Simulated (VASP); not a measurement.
# Relaxed cell of TiAu: a test of cutoff and mesh

How far does the relaxed cell of TiAu depend on cutoff and k mesh? The starting structure is a computed structure from the Materials Project. The first relaxation on each setting starts from this cell expanded by 3 % in volume.

Program: VASP 6.6.1. Level of theory: Kohn-Sham DFT with plane waves and PAW; PBEsol. Results are calculated unless marked as measured.

## 1. The starting structure

Symmetry: Pmma, No. 51, orthorhombic system. Conventional cell: a = 4.615 Å, b = 2.955 Å, c = 4.948 Å, α = 90.00°, β = 90.00°, γ = 90.00°. Nearest to Au lie 8 Ti at 2.83 to 2.90 Å and 4 Au at 2.89 to 2.96 Å. Nearest to Ti lie 8 Au at 2.83 to 2.90 Å and 4 Ti at 2.91 to 2.96 Å. Farther neighbours are not listed.

As a file:

```cif
data_structure
_symmetry_space_group_name_H-M 'P 1'
_symmetry_Int_Tables_number 1
_cell_length_a 4.6151
_cell_length_b 2.9552
_cell_length_c 4.9475
_cell_angle_alpha 90.000
_cell_angle_beta 90.000
_cell_angle_gamma 90.000
_cell_volume 67.48
loop_
_atom_site_label
_atom_site_type_symbol
_atom_site_fract_x
_atom_site_fract_y
_atom_site_fract_z
_atom_site_occupancy
Au1 Au 0.75000 0.50000 0.67589 1
Au2 Au 0.25000 0.50000 0.32411 1
Ti3 Ti 0.75000 0.00000 0.17981 1
Ti4 Ti 0.25000 0.00000 0.82019 1
```

## 2. Reference relaxation

This run starts from the cell of an earlier relaxation, which isn't shown; the restart sets up the plane waves anew.

File INCAR:

```
SYSTEM = TiAu
PREC = Accurate
ENCUT = 450
EDIFF = 1E-06
NELM = 100
ISMEAR = 1
SIGMA = 0.15
LREAL = .FALSE.
ALGO = Normal
GGA = PS
NBANDS = 31
ISPIN = 2
MAGMOM = 0 0 1 -1
LASPH = .TRUE.
LMAXMIX = 4
LORBIT = 11
LWAVE = .FALSE.
LCHARG = .FALSE.
KPAR = 16
IBRION = 2
NSW = 50
ISIF = 3
EDIFFG = -0.006
```

File POSCAR:

```
TiAu
1.0
    4.6161044436      0.0000000000      0.0000000000
    0.0000000000      2.8647929125      0.0000000000
    0.0000000000      0.0000000000      4.9027733316
Au Ti
2 2
Direct
    0.7500000000      0.5000000000      0.6813599314
    0.2500000000      0.5000000000      0.3186400686
    0.7500000000      0.0000000000      0.1878227191
    0.2500000000      0.0000000000      0.8121772809
```

File KPOINTS:

```
Automatic mesh
0
Gamma
8 12 8
0 0 0
```

Potentials, in the order of the species: Au and Ti_sv (PBE family, release 64).

Run with:

```
> mpirun -np 16 vasp_std
```

The program printed:

```text
[banner, memory and clock lines left out]
running   16 mpi-ranks, on    1 nodes
 distrk:  each k-point on    1 cores,   16 groups
 distr:  one band on    1 cores,    1 groups

 POSCAR found type information on POSCAR AuTi
 POSCAR found :  2 types and       4 ions
|                                                                             |
|           W    W    AA    RRRRR   N    N  II  N    N   GGGG   !!!           |
|           W    W   A  A   R    R  NN   N  II  NN   N  G    G  !!!           |
|           W    W  A    A  R    R  N N  N  II  N N  N  G       !!!           |
|           W WW W  AAAAAA  RRRRR   N  N N  II  N  N N  G  GGG   !            |
|           WW  WW  A    A  R   R   N   NN  II  N   NN  G    G                |
|           W    W  A    A  R    R  N    N  II  N    N   GGGG   !!!           |
|                                                                             |
|     For optimal performance we recommend to set                             |
|       NCORE = 2 up to number-of-cores-per-socket                            |
|     NCORE specifies how many cores store one orbital (NPAR=cpu/NCORE).      |
|     This setting can greatly improve the performance of VASP for DFT.       |
|     The default, NCORE=1 might be grossly inefficient on modern             |
|     multi-core architectures or massively parallel machines. Do your        |
|     Unfortunately you need to use the default for GW and RPA                |
|     calculations (for HF NCORE is supported but not extensively tested      |
|     yet).                                                                   |
|                                                                             |

|                                                                             |
|               ----> ADVICE to this user running VASP <----                  |
|                                                                             |
|     You enforced a specific xc type in the INCAR file but a different       |
|     [... a line on the potential file left out ...]
|     I HOPE YOU KNOW WHAT YOU ARE DOING!                                     |
|                                                                             |

 LDA part: xc-table for (Slater+PW92), standard interpolation
 POSCAR, INCAR and KPOINTS ok, starting setup
 FFT: planning ... GRIDC
 FFT: planning ... GRID_SOFT
 FFT: planning ... GRID
 WAVECAR not read
 entering main loop
       N       E                     dE             d eps       ncg     rms          rms(c)
DAV:   1     0.490936994582E+03    0.49094E+03   -0.21132E+04 21716   0.158E+03
DAV:   2     0.191527591469E+02   -0.47178E+03   -0.44974E+03 22960   0.462E+02
DAV:   3    -0.264501814205E+02   -0.45603E+02   -0.44108E+02 34460   0.129E+02
DAV:   4    -0.296897617744E+02   -0.32396E+01   -0.32050E+01 28691   0.300E+01
DAV:   5    -0.298483407308E+02   -0.15858E+00   -0.15856E+00 28870   0.541E+00    0.188E+01
DAV:   6    -0.263459628882E+02    0.35024E+01   -0.11148E+01 24906   0.266E+01    0.679E+00
DAV:   7    -0.262141357921E+02    0.13183E+00   -0.13621E+00 29437   0.832E+00    0.442E+00
DAV:   8    -0.262170448112E+02   -0.29090E-02   -0.78092E-02 27893   0.248E+00    0.234E+00
DAV:   9    -0.262140320350E+02    0.30128E-02   -0.46845E-02 27572   0.196E+00    0.665E-01
DAV:  10    -0.262153754203E+02   -0.13434E-02   -0.10447E-02 28705   0.715E-01    0.222E-01
DAV:  11    -0.262156394154E+02   -0.26400E-03   -0.95597E-04 28244   0.239E-01    0.146E-01
DAV:  12    -0.262164748243E+02   -0.83541E-03   -0.41673E-03 29796   0.348E-01    0.771E-02
DAV:  13    -0.262167085538E+02   -0.23373E-03   -0.14330E-03 30750   0.187E-01    0.428E-02
DAV:  14    -0.262167806728E+02   -0.72119E-04   -0.35381E-04 33927   0.908E-02    0.285E-02
DAV:  15    -0.262168153246E+02   -0.34652E-04   -0.31862E-04 32674   0.852E-02    0.978E-03
DAV:  16    -0.262168213594E+02   -0.60348E-05   -0.31674E-05 30932   0.336E-02    0.690E-03
DAV:  17    -0.262168226335E+02   -0.12741E-05   -0.95008E-06 21168   0.143E-02    0.353E-03
DAV:  18    -0.262168228147E+02   -0.18127E-06   -0.53391E-06 18746   0.116E-02
   1 F= -.26216823E+02 E0= -.26212695E+02  d E =-.262168E+02  mag=     0.0000
[...]
2 F= -.26216816E+02 E0= -.26212694E+02  d E =0.671663E-05  mag=    -0.0000
[...]
3 F= -.26216828E+02 E0= -.26212702E+02  d E =-.496295E-05  mag=     0.0000
 curvature:  -0.22 expect dE=-0.494E-05 dE for cont linesearch -0.346E-05
 ZBRENT: interpolating
 opt :   0.2485  next Energy=   -26.216830 (dE=-0.694E-05)
 bond charge predicted
       N       E                     dE             d eps       ncg     rms          rms(c)
DAV:   1    -0.262168439895E+02   -0.15992E-04   -0.40430E-04 21995   0.179E-01    0.291E-02
DAV:   2    -0.262168284102E+02    0.15579E-04   -0.63313E-05 24963   0.625E-02    0.103E-02
DAV:   3    -0.262168275040E+02    0.90621E-06   -0.59052E-06 27423   0.159E-02
   4 F= -.26216828E+02 E0= -.26212701E+02  d E =-.468926E-05  mag=     0.0000
 curvature:  -0.12 expect dE=-0.437E-06 dE for cont linesearch -0.308E-06
 trial: gam=-0.17214 g(F)=  0.207E-05 g(S)=  0.145E-05 ort = 0.830E-05 (trialstep = 0.850E+00)
 search vector abs. value=  0.148E-05
 reached required accuracy - stopping structural energy minimisation
```

Wall time 2.3 min (16 MPI ranks of Intel Xeon Platinum 8259CL at 2.50GHz (Skylake/Cascade Lake), shared host); peak memory 8.4 GiB; 24 min of CPU time.

Lines that name or quote the potential files are left out of all logs, and their timing lines are given in words.

Parts of OUTCAR (step 2):

```text
ion  position               nearest neighbor table
   1  0.750  0.500  0.681-   4 2.79   4 2.79   4 2.79   4 2.79   3 2.81   3 2.81   3 2.87   3 2.87
                             2 2.91   2 2.91
   2  0.250  0.500  0.319-   3 2.79   3 2.79   3 2.79   3 2.79   4 2.81   4 2.81   4 2.87   4 2.87
                             1 2.91   1 2.91
   3  0.750  0.000  0.188-   2 2.79   2 2.79   2 2.79   2 2.79   1 2.81   1 2.81   1 2.87   1 2.87

  LATTYP: Found a simple orthorhombic cell.
 ALAT       =     2.8647929125
 B/A-ratio  =     1.6113222088
 C/A-ratio  =     1.7113883905

 Subroutine GETGRP returns: Found  8 space group operations
 (whereof  4 operations were pure point group operations)

The static configuration has the point symmetry C_2h.
 The point group associated with its full space group is D_2h.

 Found    175 irreducible k-points:

   k-points           NKPTS =    175   k-points in BZ     NKDIM =    175   number of bands    NBANDS=     31

   dimension x,y,z NGX =    32 NGY =   20 NGZ =   36
   dimension x,y,z NGXF=    64 NGYF=   40 NGZF=   72

   ENCUT  =  450.0 eV  33.07 Ry    5.75 a.u.   7.98  4.96  8.48*2*pi/ulx,y,z

   NELECT =      46.0000    total number of electrons

 k-points in reciprocal lattice and weights: Automatic mesh
   0.00000000  0.00000000  0.00000000       0.001
   0.12500000  0.00000000  0.00000000       0.003
   0.25000000  0.00000000  0.00000000       0.003
   0.37500000  0.00000000  0.00000000       0.003
   0.50000000  0.00000000  0.00000000       0.001
   0.00000000  0.08333333  0.00000000       0.003
   0.12500000  0.08333333  0.00000000       0.005
   0.25000000  0.08333333  0.00000000       0.005
   0.37500000  0.08333333  0.00000000       0.005
[...]
0.37500000  0.50000000  0.50000000       0.003
   0.50000000  0.50000000  0.50000000       0.001

 average (electrostatic) potential at core
       1 -64.4187       2 -64.4187       3 -70.9867       4 -70.9867

 E-fermi :   9.9118

 spin component 1
 k-point     1 :       0.0000    0.0000    0.0000
  band No.  band energies     occupation
    ...
     20       6.8130      1.00000
     21       8.4961      1.00000
     22       9.3197      1.00000
     23       9.5806      1.00386
     24       9.7952      0.98402
     25      10.0064      0.06678
     26      11.6008     -0.00000
     27      12.0895     -0.00000
     28      12.1213     -0.00000
     29      12.3617     -0.00000
    ...

 k-point     2 :       0.1250    0.0000    0.0000
  band No.  band energies     occupation
    ...
     20       6.7262      1.00000
     21       8.7669      1.00000
     22       8.9019      1.00000
     23       9.5476      1.00159
     24       9.8731      0.71093
     25      10.0835     -0.03435
     26      11.5841     -0.00000
     27      12.0102     -0.00000
     28      12.1358     -0.00000
     29      12.3669     -0.00000
    ...

 k-point     3 :       0.2500    0.0000    0.0000
  band No.  band energies     occupation
    ...
     20       6.3139      1.00000
     21       8.5522      1.00000
     22       9.3086      1.00000
     23       9.5166      1.00062
     24       9.8185      0.92985
     25      10.2325     -0.00499
     26      11.3585     -0.00000
     27      11.8663     -0.00000
     28      12.1019     -0.00000
     29      12.1783     -0.00000
    ...

 k-point     4 :       0.3750    0.0000    0.0000
  band No.  band energies     occupation
    ...
     19       5.9113      1.00000
     20       6.0990      1.00000
     21       8.7630      1.00000
     22       9.3298      1.00000
     23       9.7586      1.02724
     24       9.9743      0.17918
     25      10.3365     -0.00023
     26      10.6587     -0.00000
     27      11.7519     -0.00000
     28      11.8542     -0.00000
    ...

 k-point     5 :       0.5000    0.0000    0.0000
  band No.  band energies     occupation
    ...
     18       5.3948      1.00000
     19       6.0238      1.00000
     20       6.0238      1.00000
     21       9.1632      1.00000
     22       9.1632      1.00000
     23       9.9635      0.22663
     24       9.9636      0.22662
     25      10.2930     -0.00096
     26      10.2930     -0.00096
     27      11.7325     -0.00000
    ...

 k-point     6 :       0.0000    0.0833    0.0000
  band No.  band energies     occupation
    ...
     19       5.9523      1.00000
     20       6.8943      1.00000
     21       8.5459      1.00000
     22       9.1960      1.00000
     23       9.6887      1.02820
     24       9.9519      0.28279
     25       9.9976      0.09308
     26      11.5966     -0.00000
     27      12.0618     -0.00000
     28      12.0830     -0.00000
    ...

  Total       -0.0068714     -0.0065346     -0.0054908      0.0000000      0.0000000      0.0000000
  in kB       -0.1698425     -0.1615178     -0.1357182      0.0000000      0.0000000      0.0000000
  external PRESSURE =      -0.1556928 kB  Pullay stress =       0.0000000 kB

  energy-cutoff  :      450.00
  volume of cell :       64.82
      direct lattice vectors                 reciprocal lattice vectors
     4.615710077  0.000000000  0.000000000     0.216651389  0.000000000  0.000000000
     0.000000000  2.864572031  0.000000000     0.000000000  0.349092286  0.000000000
     0.000000000  0.000000000  4.902407283     0.000000000  0.000000000  0.203981420

 POSITION                                       TOTAL-FORCE (eV/Angst)
 -----------------------------------------------------------------------------------
      3.46178      1.43229      3.34024        -0.000000      0.000000     -0.004572
      1.15393      1.43229      1.56217        -0.000000     -0.000000      0.004572
      3.46178      0.00000      0.92078        -0.000000      0.000000     -0.000711
      1.15393      0.00000      3.98162         0.000000      0.000000      0.000711
 -----------------------------------------------------------------------------------
    total drift:                                0.000000     -0.000000     -0.000000

  FREE ENERGIE OF THE ION-ELECTRON SYSTEM (eV)
  ---------------------------------------------------
  free  energy   TOTEN  =       -26.2168275040 eV

  energy  without entropy=      -26.2044475712  energy(sigma->0) =      -26.21270086

 reached required accuracy - stopping structural energy minimisation

 total charge
# of ion       s       p       d       tot
------------------------------------------
    1        0.718   0.547   8.567   9.832
    2        0.718   0.547   8.567   9.832
    3        2.195   6.124   1.887  10.207
    4        2.195   6.124   1.887  10.207
--------------------------------------------------
tot          5.826  13.342  20.909  40.077

 magnetization (x)
# of ion       s       p       d       tot
------------------------------------------
    1        0.000   0.000  -0.000   0.000
    2       -0.000  -0.000   0.000  -0.000
    3        0.000   0.000   0.000   0.000
    4       -0.000  -0.000  -0.000  -0.000
--------------------------------------------------
tot          0.000   0.000   0.000   0.000

[... 1 further part left out ...]
```

CONTCAR:

```
TiAu
   1.00000000000000
     4.6157100774801076    0.0000000000000000    0.0000000000000000
     0.0000000000000000    2.8645720310298834    0.0000000000000000
     0.0000000000000000    0.0000000000000000    4.9024072827562302
  Au              Ti
     2     2
Direct
     0.7500000000000000    0.5000000000000000    0.6813473446270281
     0.2500000000000000    0.5000000000000000    0.3186526553729720
     0.7500000000000000    0.0000000000000000    0.1878230036352113
     0.2500000000000000    0.0000000000000000    0.8121769963647886
```

The PAW data sets were made with PBE, which is usual practice but a small mismatch for other functionals. The run keeps the 8 symmetry operations of its start, so it cannot find a distortion of lower symmetry.

The reference relaxation ends at 16.205 Å³ an atom.

## 3. Relaxation with a cutoff of 270 eV

Against step 2 the input has ENCUT = 270. This run starts from the cell of an earlier relaxation, which isn't shown; the restart sets up the plane waves anew.

Changes to INCAR since step 2:

```diff
@@ -2,3 +2,3 @@
 PREC = Accurate
-ENCUT = 450
+ENCUT = 270
 EDIFF = 1E-06
```

File POSCAR:

```
TiAu
1.0
    4.6099851914      0.0000000000      0.0000000000
    0.0000000000      2.8637283115      0.0000000000
    0.0000000000      0.0000000000      4.9003715011
Au Ti
2 2
Direct
    0.7500000000      0.5000000000      0.6810748396
    0.2500000000      0.5000000000      0.3189251604
    0.7500000000      0.0000000000      0.1875868834
    0.2500000000      0.0000000000      0.8124131166
```

KPOINTS is that of step 2.

Run with:

```
> mpirun -np 16 vasp_std
```

The program printed:

```text
[banner, memory and clock lines left out]
running   16 mpi-ranks, on    1 nodes
[...]
[... a notice as in an earlier step ...]

 [... a notice as in an earlier step ...]

 LDA part: xc-table for (Slater+PW92), standard interpolation
 POSCAR, INCAR and KPOINTS ok, starting setup
[...]
entering main loop
       N       E                     dE             d eps       ncg     rms          rms(c)
DAV:   1     0.381825504708E+03    0.38183E+03   -0.15677E+04 21926   0.114E+03
DAV:   2     0.897239625572E+01   -0.37285E+03   -0.35408E+03 23541   0.371E+02
DAV:   3    -0.277402660342E+02   -0.36713E+02   -0.35870E+02 36080   0.106E+02
DAV:   4    -0.297624252271E+02   -0.20222E+01   -0.20080E+01 27475   0.218E+01
[...]
DAV:  16    -0.262397814371E+02   -0.88488E-05   -0.50929E-05 31497   0.362E-02    0.543E-03
DAV:  17    -0.262397827070E+02   -0.12699E-05   -0.60004E-06 20787   0.118E-02    0.209E-03
DAV:  18    -0.262397827938E+02   -0.86822E-07   -0.51984E-07 12175   0.438E-03
[...]
DAV:   7    -0.262396612282E+02   -0.20689E-05   -0.89088E-06 26397   0.217E-02    0.206E-03
DAV:   8    -0.262396611417E+02    0.86468E-07   -0.23247E-07 11638   0.338E-03
   2 F= -.26239661E+02 E0= -.26235546E+02  d E =0.121652E-03  mag=    -0.0000
 trial-energy change:    0.000122  1 .order    0.000108   -0.000446    0.000662
 step:   0.3850(harm=  0.4024)  dis= 0.00005  next Energy=   -26.239868 (dE=-0.850E-04)
[...]
N       E                     dE             d eps       ncg     rms          rms(c)
DAV:   1    -0.262432006804E+02   -0.35395E-02   -0.74117E-02 23138   0.240E+00    0.420E-01
DAV:   2    -0.262400479478E+02    0.31527E-02   -0.12918E-02 26068   0.838E-01    0.147E-01
DAV:   3    -0.262398402522E+02    0.20770E-03   -0.11020E-03 30874   0.202E-01    0.658E-02
DAV:   4    -0.262398496341E+02   -0.93819E-05   -0.26041E-04 31858   0.960E-02    0.499E-02
DAV:   5    -0.262398559632E+02   -0.63291E-05   -0.63420E-05 33492   0.438E-02    0.206E-02
DAV:   6    -0.262398683812E+02   -0.12418E-04   -0.34816E-05 33908   0.226E-02    0.102E-02
DAV:   7    -0.262398677572E+02    0.62402E-06   -0.31610E-06 21109   0.125E-02
   3 F= -.26239868E+02 E0= -.26235727E+02  d E =-.849634E-04  mag=    -0.0000
[...]
reached required accuracy - stopping structural energy minimisation
```

Wall time 47 s (16 MPI ranks); peak memory 5.2 GiB; 12 min of CPU time.

From OUTCAR (step 3):

```text
  Total        0.0141847     -0.0227636      0.0045859      0.0000000      0.0000000      0.0000000
  in kB        0.3518312     -0.5646188      0.1137477      0.0000000      0.0000000      0.0000000
  external PRESSURE =      -0.0330133 kB  Pullay stress =       0.0000000 kB

 POSITION                                       TOTAL-FORCE (eV/Angst)
 -----------------------------------------------------------------------------------
      3.45600      1.43101      3.33579        -0.000000      0.000000     -0.001872
      1.15200      1.43101      1.56211        -0.000000     -0.000000      0.001872
      3.45600      0.00000      0.91875        -0.000000      0.000000     -0.005806
      1.15200      0.00000      3.97916         0.000000      0.000000      0.005806
 -----------------------------------------------------------------------------------
    total drift:                                0.000000      0.000000     -0.000000

  FREE ENERGIE OF THE ION-ELECTRON SYSTEM (eV)
  ---------------------------------------------------
  free  energy   TOTEN  =       -26.2398677572 eV

  energy  without entropy=      -26.2274453062  energy(sigma->0) =      -26.23572694

 magnetization (x)
# of ion       s       p       d       tot
------------------------------------------
    1       -0.000   0.000   0.000   0.000
    2        0.000  -0.000  -0.000  -0.000
    3        0.000  -0.000   0.000   0.000
    4       -0.000   0.000  -0.000  -0.000
--------------------------------------------------
tot          0.000   0.000   0.000   0.000

[... 2 parts as in an earlier step ...]

[... 2 further parts left out ...]
[key lines of the parts left out:]
E-fermi :   9.9690
```

With a cutoff of 270 eV the cell ends at 16.149 Å³ an atom, -0.35 % from the reference.

[end of part 1 of 2]

[Lines on the potential files, build, host, timing and source positions are cut from VASP's logs without a mark.]

[Logs are printed without paths, hosts, clocks, repeated set-up lines and the standing remarks that a program may print on its own settings, such as how far it seeks lower states.]

[Hosts, paths, dates, database ids (printed as entryN), source tags and the programs' standing remarks are cut or masked in the printed files.]
